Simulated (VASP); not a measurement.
# SrAlGe (P-6m2) in VASP: notebook

Runs on SrAlGe. Level: PBEsol. Tasks: single point, relaxation of shape and atoms at fixed volume.

All numbers are computed with VASP 6.6.1; they aren't measurements. Logs are shortened: lines on timing, memory, paths and dates and some standing lists are left out, and cuts for length are marked.

**1. The cell of the first run**

It takes space group P-6m2 (No. 187, hexagonal). Conventional cell: a = 4.328 Å, b = 4.328 Å, c = 4.711 Å, α = 90.00°, β = 90.00°, γ = 120.00°. Sr (site symmetry -6m2) has 6 Al at 3.43 Å and 6 Ge at 3.43 Å and 6 Sr at 4.33 Å within 4.5 Å. Within 3.3 Å of Al (site symmetry -6m2) lie 3 Ge at 2.50 Å. Ge (site symmetry -6m2) has 3 Al at 2.50 Å within 3.3 Å.

**2. Single point, PBEsol**

Input file INCAR:

```
SYSTEM = SrAlGe
ALGO     = Normal         ! electronic algorithm
EDIFF    = 1E-6           ! SCF threshold, eV
ENCUT    = 520            ! plane-wave cutoff, eV
GGA      = PS             ! functional
ISIF     = 2              ! what is computed and relaxed
ISMEAR   = 1              ! smearing method
LASPH    = .TRUE.         ! aspherical terms in the spheres
LCHARG   = .TRUE.         ! write CHGCAR
LELF     = .TRUE.         ! ELF
LREAL    = .FALSE.        ! projectors in reciprocal space
LVHAR    = .TRUE.       
LWAVE    = .FALSE.        ! write WAVECAR
NBANDS   = 20             ! bands
NELM     = 60             ! most SCF steps
PREC     = Accurate       ! precision mode
SIGMA    = 0.05           ! smearing width, eV
```

Input file KPOINTS:

```
k-points
0
G
  6 6 5
  0 0 0
```

Input file POSCAR:

```
SrAlGe
1.0
    4.3275468366      0.0000000000      0.0000000000
   -2.1637734183      3.7477654966      0.0000000000
    0.0000000000      0.0000000000      4.7107439464
Sr Al Ge
1 1 1
Direct
    0.0000000000      0.0000000000      0.0000000000
    0.6666666667      0.3333333333      0.5000000000
    0.3333333333      0.6666666667      0.5000000000
```

Potentials or basis: VASP PAW PBE potentials, release 64 (Sr_sv, Al, Ge_d).

On the command line:

```
$ cat potpaw_PBE.64/Sr_sv/POTCAR potpaw_PBE.64/Al/POTCAR potpaw_PBE.64/Ge_d/POTCAR > POTCAR
$ mpirun -np 1 vasp_std > vasp.out
```

OUTCAR:

```text
SYSTEM = SrAlGe
   EDIFF = 1E-6
   ENCUT = 520
   GGA = PS
   ISIF = 2
   ISMEAR = 1
   LASPH = .TRUE.
   LREAL = .FALSE.
   NELM = 60
   PREC = Accurate

 ion  position               nearest neighbor table
   1  0.000  0.000  0.000-   2 3.43   3 3.43   2 3.43   3 3.43   2 3.43   2 3.43   3 3.43   3 3.43
                             2 3.43   2 3.43   3 3.43   3 3.43
   2  0.667  0.333  0.500-   3 2.50   3 2.50   3 2.50   1 3.43   1 3.43   1 3.43   1 3.43   1 3.43
                             1 3.43
   3  0.333  0.667  0.500-   2 2.50   2 2.50   2 2.50   1 3.43   1 3.43   1 3.43   1 3.43   1 3.43
                             1 3.43

  LATTYP: Found a hexagonal cell.
 ALAT       =     4.3275468366
 C/A-ratio  =     1.0885483449

  Lattice vectors:

 A1 = (   4.3275468366,   0.0000000000,   0.0000000000)
 A2 = (  -2.1637734183,   3.7477654966,   0.0000000000)
 A3 = (   0.0000000000,   0.0000000000,   4.7107439464)

Analysis of symmetry for initial positions (statically):
=====================================================================
 Subroutine PRICEL returns:
 Original cell was already a primitive cell.

 Routine SETGRP: Setting up the symmetry group for a
 hexagonal supercell.

 Subroutine GETGRP returns: Found 12 space group operations
 (whereof 12 operations were pure point group operations)
 out of a pool of 24 trial point group operations.

The static configuration has the point symmetry D_3h.

Analysis of symmetry for dynamics (positions and initial velocities):
=====================================================================
 Subroutine PRICEL returns:
 Original cell was already a primitive cell.

 Routine SETGRP: Setting up the symmetry group for a
 hexagonal supercell.

 Subroutine GETGRP returns: Found 12 space group operations
 (whereof 12 operations were pure point group operations)
 out of a pool of 24 trial point group operations.

The dynamic configuration has the point symmetry D_3h.

 Subroutine INISYM returns: Found 12 space group operations
 (whereof 12 operations are pure point group operations),
 and found     1 'primitive' translations

----------------------------------------------------------------------------------------

                                     Primitive cell

  volume of cell :      76.4018

  direct lattice vectors                    reciprocal lattice vectors
     4.327546837  0.000000000  0.000000000     0.231077799  0.133412830  0.000000000
    -2.163773418  3.747765497  0.000000000     0.000000000  0.266825659  0.000000000
     0.000000000  0.000000000  4.710743946     0.000000000  0.000000000  0.212280695

  length of vectors
     4.327546837  4.327546837  4.710743946     0.266825659  0.266825659  0.212280695

  position of ions in fractional coordinates (direct lattice)
     0.000000000  0.000000000  0.000000000
     0.666666667  0.333333333  0.500000000
     0.333333333  0.666666667  0.500000000

  ion indices of the primitive-cell ions
   primitive index   ion index
                 1           1
                 2           2
                 3           3

----------------------------------------------------------------------------------------

 KPOINTS: k-points

Automatic generation of k-mesh.
 Grid dimensions read from file:
 generate k-points for:    6    6    5

 Generating k-lattice:

  Cartesian coordinates                     Fractional coordinates (reciprocal lattice)
     0.038512967  0.022235472  0.000000000     0.166666667  0.000000000  0.000000000
     0.000000000  0.044470943  0.000000000     0.000000000  0.166666667  0.000000000
     0.000000000  0.000000000  0.042456139     0.000000000  0.000000000  0.200000000

  Length of vectors
     0.044470943  0.044470943  0.042456139

  Shift w.r.t. Gamma in fractional coordinates (k-lattice)
     0.000000000  0.000000000  0.000000000

 Subroutine IBZKPT returns following result:
 ===========================================

 Found     21 irreducible k-points:

 Following reciprocal coordinates:
            Coordinates               Weight
  0.000000  0.000000  0.000000      1.000000
  0.166667  0.000000  0.000000      6.000000
  0.333333  0.000000  0.000000      6.000000
  0.500000 -0.000000  0.000000      3.000000
  0.166667  0.166667  0.000000      6.000000
  0.333333  0.166667  0.000000     12.000000
[... 13 lines left out ...]
  0.333333  0.166667  0.400000     24.000000
  0.333333  0.333333  0.400000      4.000000
   k-points           NKPTS =     21   k-points in BZ     NKDIM =     21   number of bands    NBANDS=     20
   number of dos      NEDOS =    301   number of ions     NIONS =      3
   total plane-waves  NPLWV =  36864
   dimension x,y,z NGX =    32 NGY =   32 NGZ =   36
   dimension x,y,z NGXF=    64 NGYF=   64 NGZF=   72
   ions per type =               1   1   1
   NGX,Y,Z   is equivalent  to a cutoff of  12.29, 12.29, 12.70 a.u.
   NGXF,Y,Z  is equivalent  to a cutoff of  24.59, 24.59, 25.41 a.u.
 SYSTEM =  SrAlGe
   PREC   = accura    normal or accurate (medium, high low for compatibility)
   ISTART =      0    job   : 0-new  1-cont  2-samecut
   ICHARG =      2    charge: 1-file 2-atom 10-const
   ISPIN  =      1    spin polarized calculation?
   LNONCOLLINEAR =      F non collinear calculations
   LSORBIT =      F    spin-orbit coupling
   LASPH  =      T    aspherical Exc in radial PAW
   ENCUT  =  520.0 eV  38.22 Ry    6.18 a.u.   8.05  8.05  8.76*2*pi/ulx,y,z
   NELM   =     60;   NELMIN=  2; NELMDL= -5     # of ELM steps
   EDIFF  = 0.1E-05   stopping-criterion for ELM
   LREAL  =      F    real-space projection
[... 7 lines left out ...]
   TEBEG  =    0.0;   TEEND  =   0.0 temperature during run
   PSTRESS=    0.0 pullay stress
   NELECT =      27.0000    total number of electrons
   NUPDOWN=      -1.0000    fix difference up-down
   EMIN   =  10.00;   EMAX   =-10.00  energy-range for DOS
   EFERMI =   0.00;   METHOD = LEGACY
   ISMEAR =     1;   SIGMA  =   0.05  broadening in eV -4-tet -1-fermi 0-gaus
   EFERMI_NEDOS =   21; number of points for ismear=-14 and -15
   IALGO  =     38    algorithm
   IMIX   =      4    mixing-type and parameters
     AMIX     =   0.40;   BMIX     =  1.00
     AMIX_MAG =   1.60;   BMIX_MAG =  1.00
  volume/ion in A,a.u.               =      25.47       171.86
  Fermi-wavevector in a.u.,A,eV,Ry     =   1.157430  2.187226 18.226976  1.339645
  Thomas-Fermi vector in A             =   2.294042
   LORBIT       =      0    0 simple, 1 ext, 2 COOP (PROOUT), +10 PAW based schemes
   GGA     = PS    functional components
   LHFCALC =     F    Hartree Fock is set to
   AEXX    =    0.0000 exact exchange contribution
   IVDW    =     0    specifies the selected vdW correction
   LEPSILON=     F    determine dielectric tensor
   LRPA    =     F    only Hartree local field effects (RPA)
 non-spin polarized calculation
 Methfessel and Paxton  Order N= 1 SIGMA  =   0.05
  energy-cutoff  :      520.00
  volume of cell :       76.40
 maximum number of plane-waves:      2078
   NGX = 17   NGY = 17   NGZ = 17

 number of electron      27.0000016 magnetization

 Free energy of the ion-electron system (eV)
  ---------------------------------------------------
  ext. energy  EPLUGINS =         0.00000000
  ---------------------------------------------------
  free energy    TOTEN  =       -12.32641885 eV

  energy without entropy =      -12.32466539  energy(sigma->0) =      -12.32583436

 E-fermi :   4.2787     XC(G=0):  -9.5251

 val. band max:        4.1733710477   @ k =   0.3333   0.0000   0.2000
 cond. band min:       4.2793380886   @ k =   0.3333   0.1667   0.2000
 fundamental gap:      0.1059670409
 Fermi energy:         4.2787333180

 k-point     1 :       0.0000    0.0000    0.0000
  band No.  band energies     occupation
      1     -31.0195      2.00000
      2     -19.9187      2.00000
      3     -19.9187      2.00000
      4     -19.8898      2.00000
      5     -19.8836      2.00000
      6     -19.8836      2.00000
[... 12 lines left out ...]
     19       8.4688      0.00000
     20       8.7245      0.00000

 k-point     2 :       0.1667    0.0000    0.0000
  band No.  band energies     occupation
      1     -31.0172      2.00000
      2     -19.9188      2.00000
      3     -19.9179      2.00000
      4     -19.8893      2.00000
      5     -19.8840      2.00000
      6     -19.8837      2.00000
[... 12 lines left out ...]
     19       8.1489      0.00000
     20       8.6324      0.00000

 k-point     3 :       0.3333    0.0000    0.0000
  band No.  band energies     occupation
      1     -31.0127      2.00000
      2     -19.9190      2.00000
      3     -19.9162      2.00000
      4     -19.8882      2.00000
      5     -19.8848      2.00000
      6     -19.8838      2.00000
[... 12 lines left out ...]
     19       8.5862      0.00000
     20       9.6726      0.00000

 k-point     4 :       0.5000   -0.0000    0.0000
  band No.  band energies     occupation
      1     -31.0105      2.00000
      2     -19.9192      2.00000
      3     -19.9154      2.00000
      4     -19.8876      2.00000
      5     -19.8852      2.00000
      6     -19.8839      2.00000
[... 12 lines left out ...]
     19       9.4069      0.00000
     20       9.6971      0.00000

 k-point     5 :       0.1667    0.1667    0.0000
  band No.  band energies     occupation
      1     -31.0139      2.00000
      2     -19.9187      2.00000
      3     -19.9169      2.00000
      4     -19.8885      2.00000
      5     -19.8845      2.00000
      6     -19.8839      2.00000
[... 12 lines left out ...]
     19       8.6395      0.00000
     20       9.3875      0.00000

 k-point     6 :       0.3333    0.1667    0.0000
  band No.  band energies     occupation
      1     -31.0105      2.00000
      2     -19.9185      2.00000
      3     -19.9160      2.00000
      4     -19.8877      2.00000
      5     -19.8850      2.00000
      6     -19.8841      2.00000
[... 12 lines left out ...]
     19       9.3678      0.00000
     20       9.6051      0.00000

 k-point     7 :       0.3333    0.3333    0.0000
  band No.  band energies     occupation
      1     -31.0094      2.00000
      2     -19.9176      2.00000
      3     -19.9166      2.00000
      4     -19.8874      2.00000
      5     -19.8849      2.00000
      6     -19.8845      2.00000
[... 12 lines left out ...]
     19       9.9293      0.00000
     20      10.2720      0.00000
[... 208 lines left out ...]
 k-point    17 :       0.3333    0.0000    0.4000
  band No.  band energies     occupation
      1     -31.0113      2.00000
      2     -19.9192      2.00000
      3     -19.9162      2.00000
      4     -19.8874      2.00000
      5     -19.8846      2.00000
      6     -19.8843      2.00000
[... 12 lines left out ...]
     19       9.1897      0.00000
     20      10.2264      0.00000

 k-point    18 :       0.5000   -0.0000    0.4000
  band No.  band energies     occupation
      1     -31.0091      2.00000
      2     -19.9194      2.00000
      3     -19.9154      2.00000
      4     -19.8868      2.00000
      5     -19.8848      2.00000
      6     -19.8844      2.00000
[... 12 lines left out ...]
     19       9.7988      0.00000
     20      10.0458      0.00000

 k-point    19 :       0.1667    0.1667    0.4000
  band No.  band energies     occupation
      1     -31.0124      2.00000
      2     -19.9188      2.00000
      3     -19.9169      2.00000
      4     -19.8877      2.00000
      5     -19.8845      2.00000
      6     -19.8842      2.00000
[... 12 lines left out ...]
     19       9.3211      0.00000
     20       9.7581      0.00000

 k-point    20 :       0.3333    0.1667    0.4000
  band No.  band energies     occupation
      1     -31.0091      2.00000
      2     -19.9187      2.00000
      3     -19.9160      2.00000
      4     -19.8869      2.00000
      5     -19.8849      2.00000
      6     -19.8843      2.00000
[... 12 lines left out ...]
     19       9.6750      0.00000
     20       9.9776      0.00000

 k-point    21 :       0.3333    0.3333    0.4000
  band No.  band energies     occupation
      1     -31.0080      2.00000
      2     -19.9175      2.00000
      3     -19.9168      2.00000
      4     -19.8866      2.00000
      5     -19.8851      2.00000
      6     -19.8843      2.00000
[... 12 lines left out ...]
     19       9.4009      0.00000
     20       9.4557      0.00000

------------------------ aborting loop because EDIFF is reached ----------------------------------------

  FORCE on cell =-STRESS in cart. coord.  units (eV):
  Direction    XX          YY          ZZ          XY          YZ          ZX
  --------------------------------------------------------------------------------------
  -------------------------------------------------------------------------------------
  Total       -0.6987697     -0.6987697     -0.6743601      0.0000000     -0.0000000      0.0000000
  in kB      -14.6534870    -14.6534870    -14.1416076      0.0000000     -0.0000000      0.0000000
  external PRESSURE =     -14.4828605 kB  Pullay stress =       0.0000000 kB

 VOLUME and BASIS-vectors are now :
 -----------------------------------------------------------------------------
  energy-cutoff  :      520.00
  volume of cell :       76.40
      direct lattice vectors                 reciprocal lattice vectors
     4.327546837  0.000000000  0.000000000     0.231077799  0.133412830  0.000000000
    -2.163773418  3.747765497  0.000000000     0.000000000  0.266825659  0.000000000
     0.000000000  0.000000000  4.710743946     0.000000000  0.000000000  0.212280695

 POSITION                                       TOTAL-FORCE (eV/Angst)
 -----------------------------------------------------------------------------------
      0.00000      0.00000      0.00000        -0.000000      0.000000      0.000000
      2.16377      1.24926      2.35537        -0.000000     -0.000000      0.000000
     -0.00000      2.49851      2.35537         0.000000      0.000000      0.000000
 -----------------------------------------------------------------------------------
    total drift:                                0.000002     -0.000001     -0.000000

  FREE ENERGIE OF THE ION-ELECTRON SYSTEM (eV)
  ---------------------------------------------------
  free  energy   TOTEN  =       -12.3264188476 eV

  energy  without entropy=      -12.3246653928  energy(sigma->0) =      -12.32583436
```

It took 22 s on 1 thread of AMD EPYC 7R13 (Zen 3), shared host; peak memory 0.17 GiB.

Results:

| Property | Result |
| --- | --- |
| Free energy | -12.3264 eV |
| Pressure | -1.4 GPa |
| Band gap on the k mesh | zero (an odd number of electrons rules out a gap without spin polarisation) |

Caveat: the PAW data sets were made with another functional, which shifts forces and pressure a little.

**3. Relaxation of shape and atoms at fixed volume, PBEsol**

Input file INCAR:

```
  PREC = Accurate
  ENCUT = 600
  EDIFF = 1E-6
  ISMEAR = 1
  SIGMA = 0.05
  LREAL = False
  LASPH = True
  NELM = 80
  ALGO = Normal
  ISIF = 4
  LWAVE = False
  LCHARG = False
  GGA = PS
  IBRION = 2
  NSW = 50
  EDIFFG = -0.01
```

Input file KPOINTS:

```
Automatic mesh
0
Gamma
  6 6 5
```

Input file POSCAR:

```
SrAlGe
1.0
    4.2965200000      0.0000000000      0.0000000000
   -2.1482600000      3.7209000000      0.0000000000
    0.0000000000      0.0000000000      4.7790200000
Sr Al Ge
1 1 1
Direct
    0.0000000000      0.0000000000      0.0000000000
    0.6666666667      0.3333333333      0.5000000000
    0.3333333333      0.6666666667      0.5000000000
```

Potentials or basis: VASP PAW PBE potentials, release 64 (Sr_sv, Al, Ge_d).

On the command line:

```
$ cat potpaw_PBE.64/Sr_sv/POTCAR potpaw_PBE.64/Al/POTCAR potpaw_PBE.64/Ge_d/POTCAR > POTCAR
$ mpirun -np 1 vasp_std > vasp.out
```

It took 64 s on 1 thread of AMD EPYC 7R13 (Zen 3), shared host; peak memory 0.21 GiB.

The run converged. Its results:

```yaml
Free_energy: -12.3264 eV
Energy_gained_by_relaxing: 1.8 meV/atom
Ionic_steps: 4
Pressure_after_relaxing: -1.5 GPa
Band_gap_on_the_k_mesh: zero (an odd number of electrons rules out a gap without spin polarisation)
```

Step by step:
```
step  energy change (eV)  largest force (eV/Å)  pressure (GPa)  volume (Å³)
   1              0.0000                0.0000           -1.11        76.40
   2             -0.0044                0.0000           -1.31        76.40
   3             -0.0053                0.0000           -1.43        76.40
   4             -0.0054                0.0000           -1.48        76.40
```

Final structure:
```xyz
3
Lattice="4.3265 0.0000 0.0000 -2.1632 3.7468 0.0000 0.0000 0.0000 4.7131" Properties=species:S:1:pos:R:3 pbc="T T T"
Sr    2.1632    3.7468    0.0000
Al    2.1632    1.2489    2.3565
Ge    0.0000    2.4979    2.3565
```

Levels at points of the mesh, in eV from the Fermi level:
| k point | band 10 | band 11 | band 12 | band 13 | band 14 | band 15 | band 16 | band 17 |
| --- | --- | --- | --- | --- | --- | --- | --- | --- |
| (0.00, 0.00, 0.00) | -10.17 | -1.53 | -1.30 | -1.30 | -0.62 | 0.52 | 2.68 | 2.68 |
| (0.50, 0.00, 0.00) | -8.67 | -5.98 | -2.10 | -1.28 | -0.59 | 1.67 | 2.72 | 3.20 |

Caveat: the PAW data sets were made with another functional, which shifts forces and pressure a little.

The gap in the log of VASP goes by the Fermi energy; the results here count the filled bands.